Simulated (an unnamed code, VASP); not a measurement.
# Cross-check of SnS between VASP and the unnamed code, part 2 of 2

One calculation is typed for both programs; each brings its own data sets. How far apart do they land? The structure shown is the start of the unnamed-code relaxation below; VASP solves that cell, so the two are compared at the walk's first step.

VASP 6.6.1 and the unnamed code.

So far. Step 3 (VASP: single point, PBEsol, start cell, pair 1): The run ends at a pressure of 2.24 GPa, with forces up to 0.54 eV/Å.

### Step 6. VASP: single point, PBEsol, start cell, pair 2

Level of this step: PBEsol; plane waves and PAW (Sn_d, S) (VASP).

The same cell, functional, mesh and smearing now go to VASP, with its own data sets.

Input file INCAR:

```
SYSTEM = SnS
PREC = Accurate
ENCUT = 400
EDIFF = 1E-06
NELM = 120
ISMEAR = 0
SIGMA = 0.02
LREAL = .FALSE.
ALGO = Normal
GGA = PS
NBANDS = 26
LORBIT = 11
LWAVE = .FALSE.
LCHARG = .FALSE.
ISIF = 2
LASPH = .TRUE.
GGA_COMPAT = .FALSE.
EFERMI = MIDGAP
KPAR = 2
```

Input file POSCAR:

```
SnS
1.0
    4.0157940000     -0.0003110000      0.0037030000
    0.0003140000      4.0158390000      0.0033750000
    0.1330140000      1.5187230000     10.7162600000
Sn S
2 2
Direct
    0.2548592964      0.2998249281      0.3695582551
    0.7451407067      0.7001751072      0.6304416516
    0.2462347987      0.2098543652      0.6054917419
    0.7537652044      0.7901456700      0.3945081648
```

Input file KPOINTS:

```
Automatic mesh
0
Gamma
8 8 4
0 0 0
```

PAW data sets: Sn_d and S (PBE family, release 64).

Started as:

```
$ mpirun -np 2 vasp_std
```

Numbers of over 12 decimals in the logs are rounded to 6 here.

The program printed:

```text
[banner, memory and clock lines left out]
running    2 mpi-ranks, on    1 nodes
[...]
[... a notice as in an earlier step ...]

 LDA part: xc-table for (Slater+PW92), standard interpolation
 POSCAR, INCAR and KPOINTS ok, starting setup
[...]
entering main loop
       N       E                     dE             d eps       ncg     rms          rms(c)
DAV:   1     0.321441517755E+03    0.32144E+03   -0.17200E+04  7336   0.141E+03
DAV:   2     0.228700187870E+02   -0.29857E+03   -0.29316E+03  7736   0.356E+02
DAV:   3    -0.176889040868E+02   -0.40559E+02   -0.40079E+02  8570   0.145E+02
DAV:   4    -0.194283536233E+02   -0.17394E+01   -0.17334E+01  8206   0.325E+01
[...]
DAV:  14    -0.187920976445E+02    0.44930E-05   -0.42047E-05  7684   0.286E-02    0.613E-03
DAV:  15    -0.187921002140E+02   -0.25695E-05   -0.29258E-06  6542   0.953E-03    0.255E-03
DAV:  16    -0.187921008211E+02   -0.60710E-06   -0.36220E-07  5978   0.391E-03
   1 F= -.18792101E+02 E0= -.18792101E+02  d E =0.000000E+00
```

From OUTCAR (step 6):

```text
  Total        1.1586117      1.1585757      1.0198061      0.0005797      0.0011877      0.0015314
  in kB       10.7427191     10.7423853      9.4557052      0.0053752      0.0110121      0.0141995
  external PRESSURE =      10.3136032 kB  Pullay stress =       0.0000000 kB

 POSITION                                       TOTAL-FORCE (eV/Angst)
 -----------------------------------------------------------------------------------
      1.07271      1.76523      3.96224        -0.001289      0.000416     -0.256353
      3.07641      3.76903      6.76110         0.001289     -0.000416      0.256353
      1.06943      1.76224      6.49023        -0.000641     -0.000458      0.155178
      3.07969      3.77201      4.23311         0.000641      0.000458     -0.155178
 -----------------------------------------------------------------------------------
    total drift:                               -0.000000     -0.000000      0.001477

  FREE ENERGIE OF THE ION-ELECTRON SYSTEM (eV)
  ---------------------------------------------------
  free  energy   TOTEN  =       -18.7921008211 eV

  energy  without entropy=      -18.7921008211  energy(sigma->0) =      -18.79210082

[... 1 part as in an earlier step ...]

[... 2 further parts left out ...]
[key lines of the parts left out:]
E-fermi :   2.0979
```

The run ends at a pressure of 1.03 GPa, with forces up to 0.26 eV/Å.

### Step 7. Differences

Forces (eV/Å; atoms numbered as in POSCAR):

```csv
atom,"unnamed code x, y, z","VASP x, y, z"
Sn1,"-0.001, -0.001, -0.258","-0.001, 0.000, -0.256"
Sn2,"0.001, 0.001, 0.258","0.001, 0.000, 0.256"
S3,"-0.001, -0.001, 0.150","-0.001, 0.000, 0.155"
S4,"0.001, 0.001, -0.150","0.001, 0.000, -0.155"
```

The forces differ by 2.4 meV/Å r.m.s., which is 2.0 % of the r.m.s. force of 0.122 eV/Å (both taken over all components).

### Step 8. The unnamed code: relaxation, PBEsol

The two programs are compared at the cell with which this relaxation starts, whose forces are those of its first step. The cell compared in this pair holds 151.42 Å³, against 172.80 Å³ for the pair before.

The structure compared here is the start of the unnamed-code relaxation; VASP solves that cell, so the two are compared at the walk's first step.

Input file input.yaml:

```yaml
crystal:
  lattice:
    - [3.8428531583, -0.0002976887, 0.0035433132]
    - [0.0003001882, 3.8428968086, 0.0032293642]
    - [0.1272860262, 1.4533190924, 10.2547628974]
  atoms:
    - { symbol: Sn, position: [0.2548593275, 0.2998248756, 0.3695582703] }
    - { symbol: Sn, position: [0.7451406725, 0.7001751244, 0.6304417297] }
    - { symbol: S, position: [0.2462346888, 0.209854318, 0.6054917379] }
    - { symbol: S, position: [0.7537653112, 0.790145682, 0.3945082621] }
kpoints:
  mp_grid: { grid: [8, 8, 4] }
hamiltonian:
  xc: pbesol
scf:
  occupations: { method: gaussian, width: 0.02 }
output:
  forces: true
  stress: true
  eigenvalues: true
relax:
  adjacent_minimum: "off"
  f_tol: 0.001
  max_steps: 60
  cell: { stress_tol: 0.02, fix: [volume] }
```

Started as:

```
$ dft run input.yaml --threads 4 --pin off --max-ram 8192MiB --backend cpu --events-out ev --progress --plain --runs-dir out
```

The program printed:

```text
[...]
Crystal: 4 atoms, lattice volume = 151.419 Å³
Basis set: ecut = 420 eV, 2975 PW (Γ), exchange–correlation on 54×54×144 points (8 copies of the dense FFT grid, shifted against one another)
Bands: 24, of which v1, the nominal top of the filled ones, is band 20 counted from 1 (19 counted from 0)
Symmetry: 2 space group operations
[...]
k-points: 132 of 256
[...]
cell:  # Å, volume = 151.4194 Å³
    - [4.056773, -0.00031749, 0.00419705]
    - [0.000313249, 4.056803, 0.00427895]
    - [0.137086, 1.537900, 9.202379]
  atoms:
    - { symbol: Sn, position: [0.255564, 0.308586, 0.346434] }
    - { symbol: Sn, position: [0.744436, 0.691414, 0.653566] }
    - { symbol: S, position: [0.245522, 0.202691, 0.624006] }
    - { symbol: S, position: [0.754478, 0.797309, 0.375994] }
[key lines of the parts left out:]
SCF converged after 6 iterations
Free energy (F): -13670.911542 eV
Fermi energy:    4.137426 eV
P = ⅓ Tr σ = -0.0143 GPa (-0.143 kbar)
```

Elapsed: 72 s, on 4 threads of Arm Neoverse V1, shared host; peak memory 0.72 GiB.

### Step 9. VASP: single point, PBEsol, start cell, pair 3

The same cell, functional, mesh and smearing now go to VASP, with its own data sets.

INCAR is that of step 6.

Input file POSCAR:

```
SnS
1.0
    3.8428530000     -0.0002980000      0.0035430000
    0.0003000000      3.8428970000      0.0032290000
    0.1272860000      1.4533190000     10.2547630000
Sn S
2 2
Direct
    0.2548594634      0.2998248021      0.3695583115
    0.7451407936      0.7001751611      0.6304417860
    0.2462346142      0.2098543816      0.6054917087
    0.7537653858      0.7901456184      0.3945082913
```

KPOINTS is that of step 6.

Started as:

```
$ mpirun -np 2 vasp_std
```

The program printed:

```text
[... set-up lines as in an earlier step ...]
 entering main loop
       N       E                     dE             d eps       ncg     rms          rms(c)
DAV:   1     0.336161165429E+03    0.33616E+03   -0.17408E+04  7248   0.149E+03
DAV:   2     0.263309727672E+02   -0.30983E+03   -0.30395E+03  7616   0.381E+02
DAV:   3    -0.169050601940E+02   -0.43236E+02   -0.42410E+02  8692   0.152E+02
DAV:   4    -0.188194849707E+02   -0.19144E+01   -0.19091E+01  8196   0.340E+01
[...]
DAV:  14    -0.182779660566E+02    0.85375E-05   -0.33496E-05  9806   0.414E-02    0.123E-02
DAV:  15    -0.182779647010E+02    0.13557E-05   -0.59791E-06  6348   0.110E-02    0.540E-03
DAV:  16    -0.182779645311E+02    0.16982E-06   -0.85753E-07  6076   0.639E-03
   1 F= -.18277965E+02 E0= -.18277965E+02  d E =-.831064-146
```

OUTCAR, selected parts (step 9):

```text
  Total        7.0840310      7.0832195      6.4106384      0.0003489      0.0009202      0.0012289
  in kB       74.9565473     74.9479610     67.8313408      0.0036917      0.0097364      0.0130028
  external PRESSURE =      72.5786164 kB  Pullay stress =       0.0000000 kB

 POSITION                                       TOTAL-FORCE (eV/Angst)
 -----------------------------------------------------------------------------------
      1.02652      1.68921      3.79160        -0.000262     -0.000570     -1.629215
      2.94392      3.60671      6.46993         0.000262      0.000570      1.629215
      1.02338      1.68635      6.21072        -0.003672     -0.003374      0.971267
      2.94706      3.60957      4.05081         0.003672      0.003374     -0.971267
 -----------------------------------------------------------------------------------
    total drift:                               -0.000556      0.000000     -0.000756

  FREE ENERGIE OF THE ION-ELECTRON SYSTEM (eV)
  ---------------------------------------------------
  free  energy   TOTEN  =       -18.2779645311 eV

  energy  without entropy=      -18.2779645311  energy(sigma->0) =      -18.27796453

[... 1 part as in an earlier step ...]

[... 2 further parts left out ...]
[key lines of the parts left out:]
E-fermi :   3.0511
```

The run ends at a pressure of 7.26 GPa, with forces up to 1.6 eV/Å.

### Step 10. Differences

Forces (eV/Å; atoms numbered as in POSCAR):

```
atom         unnamed x, y, z           VASP x, y, z
 Sn1  -0.001, -0.001, -1.635  0.000, -0.001, -1.629
 Sn2     0.001, 0.001, 1.635    0.000, 0.001, 1.629
  S3   -0.003, -0.003, 0.969  -0.004, -0.003, 0.971
  S4    0.003, 0.003, -0.969   0.004, 0.003, -0.971
```

The forces differ by 2.5 meV/Å r.m.s., which is 0.3 % of the r.m.s. force of 0.774 eV/Å (both taken over all components).

### Step 11. Summary of results

| Item | Value |
| --- | --- |
| r.m.s. force difference (single point, PBEsol, start cell, pair 1) | 0.95 % of the r.m.s. force |
| r.m.s. force difference (single point, PBEsol, start cell, pair 2) | 2.4 meV/Å |
| r.m.s. force difference (single point, PBEsol, start cell, pair 3) | 0.32 % of the r.m.s. force |

What this shows: The r.m.s. force difference is 0.95 % of the r.m.s. force (single point, PBEsol, start cell, pair 1), within the 3 % picked in this series as the mark of a large difference. 3 further pairs of this series are not shown here. Such differences can come from data sets, numerical settings and the points named under the comparisons, not from the functional's error against experiment.

[Lines on the potential files, build, host, timing and source positions are cut from VASP's logs without a mark.]

[Logs are printed without paths, hosts, clocks, repeated set-up lines and the standing remarks that a program may print on its own settings, such as how far it seeks lower states.]

[Hosts, paths, dates, database ids (printed as entryN), source tags and the programs' standing remarks are cut or masked in the printed files.]

[VASP runs that did not converge can be left out without a line of their own.]
